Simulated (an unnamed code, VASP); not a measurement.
# K2Te in two plane-wave programs, part 2 of 2

Wanted: the spread between two codes on one cell, functional and k mesh. The structure shown is the end of the unnamed-code relaxation below.

VASP 6.6.1 and the unnamed code.

So far: Starting point; the unnamed code: relaxation, HSE06.

**3. VASP: single point, HSE06**

Level of this step: HSE06; plane waves and PAW (K_sv, Te) (VASP).

The same cell, functional, mesh and smearing now go to VASP, with its own data sets.

Lines of VASP's logs that name or quote its potential files are left out.

The run reads the wave functions of an earlier VASP run, which isn't shown here.

File INCAR:

```
SYSTEM = K2Te
PREC = Accurate
ENCUT = 400
EDIFF = 1E-06
NELM = 100
ISMEAR = 0
SIGMA = 0.02
LREAL = .FALSE.
ALGO = Normal
LHFCALC = .TRUE.
AEXX = 0.25
GGA = PE
HFSCREEN = 0.208
LASPH = .TRUE.
NBANDS = 18
PRECFOCK = Fast
LORBIT = 11
LWAVE = .FALSE.
LCHARG = .FALSE.
KPAR = 8
ISIF = 2
```

File POSCAR:

```
K2Te
1.0
    0.0000000000      4.0965308197      4.0965308197
    4.0965308197      0.0000000000      4.0965308197
    4.0965308197      4.0965308197      0.0000000000
K Te
2 1
Direct
    0.2500000000      0.2500000000      0.2500000000
    0.7500000000      0.7500000000      0.7500000000
    0.0000000000      0.0000000000      0.0000000000
```

File KPOINTS:

```
Automatic mesh
0
Gamma
4 4 4
0 0 0
```

The projector-augmented-wave data sets are K_sv and Te (PBE family, release 64).

The run is started by

```sh
$ mpirun -np 8 vasp_std
```

Numbers of over 12 decimals in the logs are rounded to 6 here.

Log:

```text
[banner, memory and clock lines left out]
running    8 mpi-ranks, on    1 nodes
 distrk:  each k-point on    1 cores,    8 groups
 distr:  one band on    1 cores,    1 groups

 POSCAR found type information on POSCAR K Te
 POSCAR found :  2 types and       3 ions
|                                                                             |
|           W    W    AA    RRRRR   N    N  II  N    N   GGGG   !!!           |
|           W    W   A  A   R    R  NN   N  II  NN   N  G    G  !!!           |
|           W    W  A    A  R    R  N N  N  II  N N  N  G       !!!           |
|           W WW W  AAAAAA  RRRRR   N  N N  II  N  N N  G  GGG   !            |
|           WW  WW  A    A  R   R   N   NN  II  N   NN  G    G                |
|           W    W  A    A  R    R  N    N  II  N    N   GGGG   !!!           |
|                                                                             |
|     For optimal performance we recommend to set                             |
|       NCORE = 2 up to number-of-cores-per-socket                            |
|     NCORE specifies how many cores store one orbital (NPAR=cpu/NCORE).      |
|     This setting can greatly improve the performance of VASP for DFT.       |
|     The default, NCORE=1 might be grossly inefficient on modern             |
|     multi-core architectures or massively parallel machines. Do your        |
|     Unfortunately you need to use the default for GW and RPA                |
|     calculations (for HF NCORE is supported but not extensively tested      |
|     yet).                                                                   |
|                                                                             |

 LDA part: xc-table for (Slater+PW92), standard interpolation
 found WAVECAR, reading the header
 POSCAR, INCAR and KPOINTS ok, starting setup
 FFT: planning ... GRIDC
 FFT: planning ... GRID_SOFT
 FFT: planning ... GRID
 reading WAVECAR
 the WAVECAR file was read successfully
 initial charge from wavefunction
 entering main loop
       N       E                     dE             d eps       ncg     rms          rms(c)
DAV:   1    -0.959475342122E+01   -0.95948E+01   -0.11204E+00   294   0.666E+00    0.930E+00
DAV:   2    -0.960074950160E+01   -0.59961E-02   -0.25138E-02   400   0.919E-01    0.617E+00
DAV:   3    -0.959993290444E+01    0.81660E-03   -0.13289E-03   348   0.205E-01    0.362E+00
DAV:   4    -0.959967719999E+01    0.25570E-03   -0.44335E-04   426   0.974E-02    0.215E+00
DAV:   5    -0.959962153782E+01    0.55662E-04   -0.10835E-04   454   0.436E-02    0.128E+00
DAV:   6    -0.959960640200E+01    0.15136E-04   -0.28549E-05   316   0.213E-02    0.757E-01
DAV:   7    -0.959960880976E+01   -0.24078E-05   -0.86991E-06   274   0.134E-02    0.449E-01
DAV:   8    -0.959961232976E+01   -0.35200E-05   -0.34818E-06   248   0.925E-03    0.264E-01
DAV:   9    -0.959961585477E+01   -0.35250E-05   -0.18492E-06   250   0.681E-03    0.155E-01
DAV:  10    -0.959961849466E+01   -0.26399E-05   -0.10219E-06   238   0.492E-03    0.921E-02
DAV:  11    -0.959962017388E+01   -0.16792E-05   -0.64467E-07   246   0.371E-03    0.534E-02
DAV:  12    -0.959962127846E+01   -0.11046E-05   -0.37666E-07   236   0.276E-03    0.312E-02
DAV:  13    -0.959962197374E+01   -0.69528E-06   -0.22191E-07   230   0.205E-03
   1 F= -.95996220E+01 E0= -.95996220E+01  d E =-.283056E-31
```

Parts of OUTCAR (step 3):

```text
ion  position               nearest neighbor table
   1  0.250  0.250  0.250-   3 3.55   3 3.55   3 3.55   3 3.55
   2  0.750  0.750  0.750-   3 3.55   3 3.55   3 3.55   3 3.55
   3  0.000  0.000  0.000-   2 3.55   2 3.55   2 3.55   1 3.55   2 3.55   1 3.55   1 3.55   1 3.55

  LATTYP: Found a face centered cubic cell.
 ALAT       =     8.1930616394

 Subroutine GETGRP returns: Found 48 space group operations
 (whereof 48 operations were pure point group operations)

The static configuration has the point symmetry O_h .

 Found      8 irreducible k-points:

   k-points           NKPTS =      8   k-points in BZ     NKDIM =     64   number of bands    NBANDS=     18

   dimension x,y,z NGX =    40 NGY =   40 NGZ =   40
   dimension x,y,z NGXF=    80 NGYF=   80 NGZF=   80

   ENCUT  =  400.0 eV  29.40 Ry    5.42 a.u.   9.45  9.45  9.45*2*pi/ulx,y,z

   NELECT =      24.0000    total number of electrons

 k-points in reciprocal lattice and weights: Automatic mesh
   0.00000000  0.00000000  0.00000000       0.016
   0.25000000  0.00000000  0.00000000       0.125
   0.50000000  0.00000000  0.00000000       0.062
   0.25000000  0.25000000  0.00000000       0.094
   0.50000000  0.25000000  0.00000000       0.375
  -0.25000000  0.25000000  0.00000000       0.188
   0.50000000  0.50000000  0.00000000       0.047
  -0.25000000  0.50000000  0.25000000       0.094

  exchange ACFDT corr.  =         0.00000000  see jH, gK, PRB 81, 115126

 average (electrostatic) potential at core
       1 -32.2888       2 -32.2888       3 -88.1924

 E-fermi :  -0.6031

 k-point     1 :       0.0000    0.0000    0.0000
  band No.  band energies     occupation
    ...
      8     -14.9112      2.00000
      9     -10.0375      2.00000
     10      -0.8088      2.00000
     11      -0.8088      2.00000
     12      -0.8088      2.00000
     13       2.1343      0.00000
     14       5.2200      0.00000
     15       5.2200      0.00000
     16       6.6102      0.00000
     17       6.6102      0.00000
    ...

 k-point     2 :       0.2500    0.0000    0.0000
  band No.  band energies     occupation
    ...
      8     -14.9274      2.00000
      9      -9.9662      2.00000
     10      -1.2315      2.00000
     11      -0.7872      2.00000
     12      -0.7872      2.00000
     13       3.1241      0.00000
     14       5.1397      0.00000
     15       5.1397      0.00000
     16       5.7737      0.00000
     17       6.4772      0.00000
    ...

 k-point     3 :       0.5000    0.0000    0.0000
  band No.  band energies     occupation
    ...
      8     -14.9614      2.00000
      9      -9.8954      2.00000
     10      -1.5115      2.00000
     11      -0.7663      2.00000
     12      -0.7663      2.00000
     13       4.0102      0.00000
     14       4.7005      0.00000
     15       5.1172      0.00000
     16       5.1172      0.00000
     17       7.0089      0.00000
    ...

  Total        0.0103608      0.0103608      0.0103608     -0.0000000      0.0000000      0.0000000
  in kB        0.1207331      0.1207331      0.1207331     -0.0000000      0.0000000      0.0000000
  external PRESSURE =       0.1207331 kB  Pullay stress =       0.0000000 kB

  energy-cutoff  :      400.00
  volume of cell :      137.49
      direct lattice vectors                 reciprocal lattice vectors
     0.000000000  4.096530820  4.096530820    -0.122054495  0.122054495  0.122054495
     4.096530820  0.000000000  4.096530820     0.122054495 -0.122054495  0.122054495
     4.096530820  4.096530820  0.000000000     0.122054495  0.122054495 -0.122054495

 POSITION                                       TOTAL-FORCE (eV/Angst)
 -----------------------------------------------------------------------------------
      2.04827      2.04827      2.04827         0.000000      0.000000     -0.000000
      6.14480      6.14480      6.14480        -0.000000     -0.000000      0.000000
      0.00000      0.00000      0.00000         0.000000     -0.000000     -0.000000
 -----------------------------------------------------------------------------------
    total drift:                               -0.000000     -0.000000     -0.000000

  FREE ENERGIE OF THE ION-ELECTRON SYSTEM (eV)
  ---------------------------------------------------
  free  energy   TOTEN  =        -9.5996219737 eV

  energy  without entropy=       -9.5996219737  energy(sigma->0) =       -9.59962197

 total charge
# of ion       s       p       d       tot
------------------------------------------
    1        1.964   5.617   0.022   7.603
    2        1.964   5.617   0.022   7.603
    3        1.296   2.256   0.000   3.553
--------------------------------------------------
tot          5.224  13.491   0.043  18.759

[... 3 further parts left out ...]
```

The k-mesh is coarse for exact exchange; levels may shift by about 0.1 eV on a finer one.

**4. Differences**

Known differences besides the potentials themselves: exact exchange at q = 0 is treated differently, which shows on coarse meshes; VASP keeps PBE cores, the unnamed code makes them for the functional; the data sets hold 34 valence electrons in the unnamed code (on its default PAW (the set named soft_2) files) and 24 in VASP; the cutoff is 420 eV in the unnamed code and 400 eV in VASP; the unnamed code's pressure holds a Pulay correction, VASP's none; VASP takes a coarser grid for exact exchange (PRECFOCK = Fast). Total energies have different zeros and are not compared.

Both answers:

```tsv
quantity	unnamed code	VASP	difference
pressure (GPa)	0.00	0.01	-0.01
gap on the k mesh (eV)	2.925	2.901	+0.024
```

A gap on the mesh is an upper bound, since the band edges may lie between its points.

**5. Results**

```
difference in gap on the k mesh (single point, HSE06) : 0.024 eV
```

What this shows: The difference in gap on the k mesh is 0.024 eV (single point, HSE06), within the 0.08 eV picked in this series as the mark of a large difference. The data sets hold unlike numbers of valence electrons (34 in the unnamed code and 24 in VASP), so part of the differences may come from the potentials. 1 further pair of this series is not shown here. How closely two codes agree says nothing of how well the functional describes the real material.

[Lines on the potential files, build, host, timing and source positions are cut from VASP's logs without a mark.]

[Logs are printed without paths, hosts, clocks, repeated set-up lines and the standing remarks that a program may print on its own settings, such as how far it seeks lower states.]

[Hosts, paths, dates, database ids (printed as entryN), source tags and the programs' standing remarks are cut or masked in the printed files.]

[VASP runs that did not converge can be left out without a line of their own.]
